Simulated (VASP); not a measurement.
# K16HCl15 (a cell with a defect) in VASP: a series of runs, part 2 of 3

VASP 6.6.1. The steps go on from the part before.

### Step 4. Single point, HSE06

POSCAR reads:

```
K16HCl15
1.0
   -6.3783478500      6.3783478500      6.3783478500
    6.3783478500     -6.3783478500      6.3783478500
    6.3783478500      6.3783478500     -6.3783478500
K Cl H
16 15 1
Direct
    0.0000000000      0.0000000000      0.0000000000
    0.0000000000      0.2500000000      0.7500000000
    0.0000000000      0.5000000000      0.5000000000
    0.0000000000      0.7500000000      0.2500000000
    0.2500000000      0.0000000000      0.7500000000
    0.2570916880      0.2570916880      0.5000000000
    0.2574373060      0.5003496240      0.2570956950
    0.2500000000      0.7500000000      0.0000000000
    0.5000000000      0.0000000000      0.5000000000
    0.5000000000      0.2570916880      0.2570916880
    0.5000000000      0.5000000000      0.0000000000
    0.5000000000      0.7429083120      0.7429083120
    0.7500000000      0.0000000000      0.2500000000
    0.7500000000      0.2500000000      0.0000000000
    0.7429083120      0.5000000000      0.7429083120
    0.7429083120      0.7429083120      0.5000000000
    0.0000000000      0.0000000000      0.5000000000
    0.0022257070      0.2511128530      0.2511128530
    0.0000000000      0.5000000000      0.0000000000
   -0.0022257070      0.7488871470      0.7488871470
    0.2511128530      0.0022257070      0.2511128530
    0.2511128530      0.2511128530      0.0022257070
    0.2511128530      0.5000000000      0.7488871470
    0.2511128530      0.7488871470      0.5000000000
    0.5000000000      0.0000000000      0.0000000000
    0.5000000000      0.2511128530      0.7488871470
    0.5000000000      0.7488871470      0.2511128530
    0.7488871470     -0.0022257070      0.7488871470
    0.7488871470      0.2511128530      0.5000000000
    0.7488871470      0.5000000000      0.2511128530
    0.7488871470      0.7488871470     -0.0022257070
    0.4521222250      0.4515671680      0.4994449430
```

INCAR.step1 reads:

```
PREC = Accurate ; ENCUT = 520
EDIFF = 1E-5 ; ISMEAR = -1
SIGMA = 0.01 ; LREAL = Auto
LASPH = True ; NELM = 100
ALGO = Normal ; ISIF = 2
LWAVE = True ; LCHARG = False
GGA = PE ; NBANDS = 147
LUSENCCL = False
```

INCAR.step2 reads:

```
PREC = Accurate ; ENCUT = 520
EDIFF = 1E-6 ; ISMEAR = -1
SIGMA = 0.01 ; LREAL = Auto
LASPH = True ; NELM = 100
ALGO = Normal ; ISIF = 2
LWAVE = False ; LCHARG = False
GGA = PE ; LHFCALC = True
HFSCREEN = 0.2079 ; PRECFOCK = Fast
ISTART = 1 ; NBANDS = 147
LUSENCCL = False
```

KPOINTS reads:

```
Automatic mesh
0
Gamma
  1 1 1
```

Potentials or basis: VASP PAW PBE potentials, release 64 (K_sv, Cl, H).

Run with:

```sh
$ cat potpaw_PBE.64/K_sv/POTCAR potpaw_PBE.64/Cl/POTCAR potpaw_PBE.64/H/POTCAR > POTCAR
$ cp INCAR.step1 INCAR
$ mpirun -np 1 vasp_gam > vasp.out
$ cp INCAR.step2 INCAR
$ mpirun -np 1 vasp_gam > vasp.out
```

OUTCAR:

```text
PREC = Accurate
   ENCUT = 520
   EDIFF = 1E-6
   ISMEAR = -1
   LREAL = Auto
   LASPH = True
   NELM = 100
   ISIF = 2
   GGA = PE
   LHFCALC = True
   HFSCREEN = 0.2079
   PRECFOCK = Fast
   ISTART = 1

 ion  position               nearest neighbor table
   1  0.000  0.000  0.000-  18 3.19  20 3.19  21 3.19  28 3.19  22 3.19  31 3.19
   2  0.000  0.250  0.750-  17 3.19  19 3.19  23 3.20  29 3.20  28 3.20  22 3.20
   3  0.000  0.500  0.500-  23 3.19  24 3.19  29 3.19  30 3.19  18 3.19  20 3.19
   4  0.000  0.750  0.250-  17 3.19  19 3.19  24 3.20  30 3.20  21 3.20  31 3.20
   5  0.250  0.000  0.750-  17 3.19  25 3.19  24 3.20  26 3.20  22 3.20  20 3.20
   6  0.257  0.257  0.500-  18 3.18  21 3.18  23 3.18  26 3.18
   7  0.257  0.500  0.257-  27 3.17  24 3.18  22 3.18  18 3.18
   8  0.250  0.750  0.000-  19 3.19  25 3.19  23 3.20  27 3.20  21 3.20  20 3.20
   9  0.500  0.000  0.500-  24 3.19  26 3.19  27 3.19  29 3.19  28 3.19  21 3.19
  10  0.500  0.257  0.257-  21 3.18  22 3.18  29 3.18  30 3.18
  11  0.500  0.500  0.000-  23 3.19  26 3.19  27 3.19  30 3.19  22 3.19  31 3.19
  12  0.500  0.743  0.743-  28 3.18  31 3.18  23 3.18  24 3.18
[... 255 lines left out ...]
 k-point     1 :       0.0000    0.0000    0.0000
  band No.  band energies     occupation
      1     -32.8617      2.00000
      2     -32.5670      2.00000
      3     -32.5625      2.00000
      4     -32.5619      2.00000
      5     -32.5570      2.00000
      6     -32.4919      2.00000
[... 129 lines left out ...]
    136       5.6897      0.00000
    137       5.6923      0.00000
 [bands above 137 left out]

------------------------ aborting loop because EDIFF is reached ----------------------------------------

  FORCE on cell =-STRESS in cart. coord.  units (eV):
  Direction    XX          YY          ZZ          XY          YZ          ZX
  --------------------------------------------------------------------------------------
  -------------------------------------------------------------------------------------
  Total       -2.6881890     -2.6825472     -1.9395754     -0.0682794     -0.0856125     -0.0696744
  in kB       -4.1494046     -4.1406962     -2.9938681     -0.1053940     -0.1321488     -0.1075472
  external PRESSURE =      -3.7613229 kB  Pullay stress =       0.0000000 kB

 VOLUME and BASIS-vectors are now :
 -----------------------------------------------------------------------------
  energy-cutoff  :      520.00
  volume of cell :     1037.97
      direct lattice vectors                 reciprocal lattice vectors
    -6.378347850  6.378347850  6.378347850     0.000000000  0.078390206  0.078390206
     6.378347850 -6.378347850  6.378347850     0.078390206  0.000000000  0.078390206
     6.378347850  6.378347850 -6.378347850     0.078390206  0.078390206  0.000000000

 POSITION                                       TOTAL-FORCE (eV/Angst)
 -----------------------------------------------------------------------------------
      0.00000      0.00000      0.00000         0.040222      0.039819      0.010028
      6.37835      3.18917     -3.18917        -0.004246     -0.000039      0.029069
      6.37835      0.00000      0.00000        -0.039968      0.038833      0.009077
      6.37835     -3.18917      3.18917         0.004210     -0.000068      0.029265
      3.18917      6.37835     -3.18917         0.000333     -0.004267      0.029272
      3.18917      3.18917      0.09047        -0.000940     -0.000850     -0.214177
[... 24 lines left out ...]
      6.36415      6.36415      3.18917        -0.005984     -0.006506      0.012137
      3.18209      3.18917      2.57841         0.003481      0.000219      0.642196
 -----------------------------------------------------------------------------------
    total drift:                                0.000040      0.001498      0.000076

  FREE ENERGIE OF THE ION-ELECTRON SYSTEM (eV)
  ---------------------------------------------------
  free  energy   TOTEN  =      -123.2220356741 eV

  energy  without entropy=     -123.2220356741  energy(sigma->0) =     -123.22203567
```

OSZICAR.step1:

```text
N       E                     dE             d eps       ncg     rms          rms(c)
DAV:   1     0.310369328847E+04    0.31037E+04   -0.12556E+05   302   0.160E+03
DAV:   2     0.282585454081E+03   -0.28211E+04   -0.27317E+04   425   0.418E+02
DAV:   3    -0.976658272905E+02   -0.38025E+03   -0.37902E+03   380   0.143E+02
DAV:   4    -0.110817872854E+03   -0.13152E+02   -0.13128E+02   348   0.315E+01
DAV:   5    -0.111974235351E+03   -0.11564E+01   -0.11560E+01   492   0.613E+00    0.130E+01
DAV:   6    -0.106743043921E+03    0.52312E+01   -0.11768E+01   345   0.547E+00    0.102E+01
DAV:   7    -0.106366181319E+03    0.37686E+00   -0.32009E+00   372   0.292E+00    0.657E+00
DAV:   8    -0.106600412775E+03   -0.23423E+00   -0.62806E-01   372   0.177E+00    0.104E+00
DAV:   9    -0.106606505718E+03   -0.60929E-02   -0.84903E-02   404   0.533E-01    0.420E-01
DAV:  10    -0.106623600648E+03   -0.17095E-01   -0.19556E-02   332   0.309E-01    0.168E-01
DAV:  11    -0.106626183247E+03   -0.25826E-02   -0.30410E-03   404   0.123E-01    0.797E-02
DAV:  12    -0.106626481609E+03   -0.29836E-03   -0.89243E-04   380   0.677E-02    0.250E-02
DAV:  13    -0.106626531254E+03   -0.49645E-04   -0.13063E-04   324   0.250E-02    0.174E-02
DAV:  14    -0.106626533577E+03   -0.23236E-05   -0.22264E-05   252   0.108E-02
   1 F= -.10662653E+03 E0= -.10662653E+03  d E =-.465284E-11
```

Wall time 6 min (1 × NVIDIA H100 80GB with 1 thread of Intel Xeon Platinum 8481C at 2.70GHz (Sapphire Rapids), shared host); peak memory 1.7 GiB.

What came out:

| Quantity | Value |
| --- | --- |
| Free energy | -123.2220 eV |
| Pressure | -0.4 GPa |
| Largest force | 0.642 eV/Å |
| Band gap on the k mesh | 4.38 eV |

Forces on the atoms (eV/Å):
```
K    0.040  0.040  0.010
K   -0.004  0.000  0.029
K   -0.040  0.039  0.009
K    0.004  0.000  0.029
K    0.000 -0.004  0.029
K   -0.001 -0.001 -0.214
K   -0.001 -0.005 -0.115
K    0.000 -0.001 -0.002
K    0.040 -0.040  0.010
K   -0.004  0.000 -0.107
K   -0.040 -0.039  0.009
K    0.007  0.000 -0.106
K    0.000  0.004  0.030
K    0.000  0.001 -0.002
K   -0.001  0.006 -0.106
K   -0.001  0.001  0.147
Cl   0.000  0.000 -0.089
Cl   0.000 -0.085 -0.029
Cl   0.000  0.000 -0.001
Cl   0.000 -0.065 -0.033
Cl  -0.086  0.000 -0.033
Cl   0.005  0.005  0.013
Cl   0.085  0.000 -0.030
Cl  -0.006  0.006  0.013
Cl  -0.001  0.000 -0.002
Cl   0.000  0.085 -0.031
Cl   0.000  0.065 -0.031
Cl  -0.066  0.000 -0.034
Cl   0.005 -0.005  0.012
Cl   0.065  0.000 -0.032
Cl  -0.006 -0.007  0.012
H    0.003  0.000  0.642
```

Stress tensor (GPa, compression positive):
```
-0.41 -0.01 -0.01
-0.01 -0.41 -0.01
-0.01 -0.01 -0.30
```

Levels at points of the mesh, in eV from the valence-band top:
```csv
k point,band 122,band 123,band 124,band 125,band 126,band 127,band 128,band 129
"(0.00, 0.00, 0.00)",-2.08,-2.08,-2.08,0.00,4.38,5.73,5.86,5.86
```

Caveat: the k points lie up to 0.70 Å⁻¹ apart; the PAW data sets were made with another functional, which shifts forces and pressure a little.

### Step 5. Single point, HSE06

Changes to POSCAR since step 4:

```diff
@@ -14,3 +14,3 @@
     0.2570916880      0.2570916880      0.5000000000
-    0.2574373060      0.5003496240      0.2570956950
+    0.2575629850      0.5004767600      0.2570971520
     0.2500000000      0.7500000000      0.0000000000
@@ -39,2 +39,2 @@
     0.7488871470      0.7488871470     -0.0022257070
-    0.4521222250      0.4515671680      0.4994449430
+    0.4347121250      0.4339552290      0.4992431040
```

INCAR.step1 reads:

```
SYSTEM = K16HCl15
PREC     = Accurate       ! precision mode
ENCUT    = 520            ! plane-wave cutoff, eV
EDIFF    = 1E-5           ! SCF threshold, eV
ISMEAR   = -1             ! smearing method
SIGMA    = 0.01           ! smearing width, eV
LREAL    = Auto         
LASPH    = .True.         ! aspherical terms in the spheres
NELM     = 100            ! most SCF steps
ALGO     = Normal         ! electronic algorithm
ISIF     = 2              ! what is computed and relaxed
LWAVE    = .True.         ! write WAVECAR
GGA      = PE             ! functional
NBANDS   = 147            ! bands
LUSENCCL = .False.
```

INCAR.step2 reads:

```
SYSTEM = K16HCl15
PREC     = Accurate       ! precision mode
ENCUT    = 520            ! plane-wave cutoff, eV
EDIFF    = 1E-7           ! SCF threshold, eV
ISMEAR   = -1             ! smearing method
SIGMA    = 0.01           ! smearing width, eV
LREAL    = Auto         
LASPH    = .True.         ! aspherical terms in the spheres
NELM     = 100            ! most SCF steps
ALGO     = Normal         ! electronic algorithm
ISIF     = 2              ! what is computed and relaxed
LWAVE    = .False.        ! write WAVECAR
LCHARG   = .True.         ! write CHGCAR
GGA      = PE             ! functional
LHFCALC  = .True.         ! exact exchange
HFSCREEN = 0.2079         ! screening, 1/A
PRECFOCK = Fast         
LELF     = .True.         ! ELF
LVHAR    = .True.       
ISTART   = 1            
NBANDS   = 147            ! bands
LUSENCCL = .False.
```

KPOINTS reads:

```
Automatic mesh
0
Gamma
  1 1 1
  0 0 0
```

Potentials or basis: VASP PAW PBE potentials, release 64 (K_sv, Cl, H).

Run with:

```sh
$ cat potpaw_PBE.64/K_sv/POTCAR potpaw_PBE.64/Cl/POTCAR potpaw_PBE.64/H/POTCAR > POTCAR
$ cp INCAR.step1 INCAR
$ mpirun -np 1 vasp_gam > vasp.out
$ cp INCAR.step2 INCAR
$ mpirun -np 1 vasp_gam > vasp.out
```

OUTCAR:

```text
SYSTEM = K16HCl15
   PREC = Accurate
   ENCUT = 520
   EDIFF = 1E-7
   ISMEAR = -1
   LREAL = Auto
   LASPH = .True.
   NELM = 100
   ISIF = 2
   GGA = PE
   LHFCALC = .True.
   HFSCREEN = 0.2079
   PRECFOCK = Fast
   ISTART = 1

 ion  position               nearest neighbor table
   1  0.000  0.000  0.000-  18 3.19  20 3.19  21 3.19  28 3.19  22 3.19  31 3.19
   2  0.000  0.250  0.750-  17 3.19  19 3.19  23 3.20  29 3.20  28 3.20  22 3.20
   3  0.000  0.500  0.500-  23 3.19  24 3.19  29 3.19  30 3.19  18 3.19  20 3.19
   4  0.000  0.750  0.250-  17 3.19  19 3.19  24 3.20  30 3.20  21 3.20  31 3.20
[... 411 lines left out ...]
  in kB       -4.0889420     -4.0768903     -1.5612284     -0.1054172     -0.1327331     -0.1131097
  external PRESSURE =      -3.2423536 kB  Pullay stress =       0.0000000 kB

 VOLUME and BASIS-vectors are now :
 -----------------------------------------------------------------------------
  energy-cutoff  :      520.00
  volume of cell :     1037.97
      direct lattice vectors                 reciprocal lattice vectors
    -6.378347850  6.378347850  6.378347850     0.000000000  0.078390206  0.078390206
     6.378347850 -6.378347850  6.378347850     0.078390206  0.000000000  0.078390206
     6.378347850  6.378347850 -6.378347850     0.078390206  0.078390206  0.000000000

 POSITION                                       TOTAL-FORCE (eV/Angst)
 -----------------------------------------------------------------------------------
      0.00000      0.00000      0.00000         0.053308      0.052731      0.013037
      6.37835      3.18917     -3.18917        -0.007874     -0.000099      0.038799
      6.37835      0.00000      0.00000        -0.052920      0.051336      0.011755
      6.37835     -3.18917      3.18917         0.007835     -0.000122      0.039169
      3.18917      6.37835     -3.18917         0.000466     -0.007934      0.039128
      3.18917      3.18917      0.09047         0.000386     -0.001193     -0.644815
[... 24 lines left out ...]
      6.36415      6.36415      3.18917        -0.012022     -0.012781      0.015690
      3.17952      3.18917      2.35632         0.002646      0.000412      1.193333
 -----------------------------------------------------------------------------------
    total drift:                               -0.000351      0.003076     -0.001737

  FREE ENERGIE OF THE ION-ELECTRON SYSTEM (eV)
  ---------------------------------------------------
  free  energy   TOTEN  =      -123.0235141472 eV

  energy  without entropy=     -123.0235141471  energy(sigma->0) =     -123.02351415
```

It took 6.9 min on 1 × NVIDIA H100 80GB with 1 thread of Intel Xeon Platinum 8481C at 2.70GHz (Sapphire Rapids), shared host; peak memory 1.7 GiB.

Results:

```
Free energy            : -123.0235 eV
Pressure               : -0.3 GPa
Largest force          : 1.193 eV/Å
Band gap on the k mesh : 4.26 eV
```

Forces in eV/Å, atoms in the order of the input:
```
K    0.053  0.053  0.013
K   -0.008  0.000  0.039
K   -0.053  0.051  0.012
K    0.008  0.000  0.039
K    0.000 -0.008  0.039
K    0.000 -0.001 -0.645
K   -0.002 -0.016 -0.152
K    0.001 -0.001 -0.002
K    0.053 -0.053  0.013
K   -0.017  0.000 -0.140
K   -0.053 -0.052  0.012
K    0.021  0.000 -0.139
K    0.000  0.008  0.040
K    0.000  0.001 -0.002
K   -0.002  0.018 -0.139
K   -0.001  0.001  0.209
Cl   0.000  0.000 -0.124
Cl   0.000 -0.116 -0.036
Cl   0.000  0.000 -0.001
Cl   0.000 -0.084 -0.045
Cl  -0.118  0.000 -0.040
Cl   0.011  0.010  0.017
Cl   0.116  0.000 -0.037
Cl  -0.012  0.013  0.017
Cl  -0.001  0.000 -0.002
Cl   0.000  0.116 -0.039
Cl   0.000  0.084 -0.042
Cl  -0.085 -0.001 -0.046
Cl   0.011 -0.010  0.016
Cl   0.084 -0.001 -0.044
Cl  -0.012 -0.013  0.016
H    0.003  0.000  1.193
```

Stress tensor (GPa, compression positive):
```
-0.41 -0.01 -0.01
-0.01 -0.41 -0.01
-0.01 -0.01 -0.16
```

Caveat: the k points lie up to 0.70 Å⁻¹ apart; the PAW data sets were made with another functional, which shifts forces and pressure a little.

[end of part 2 of 3]
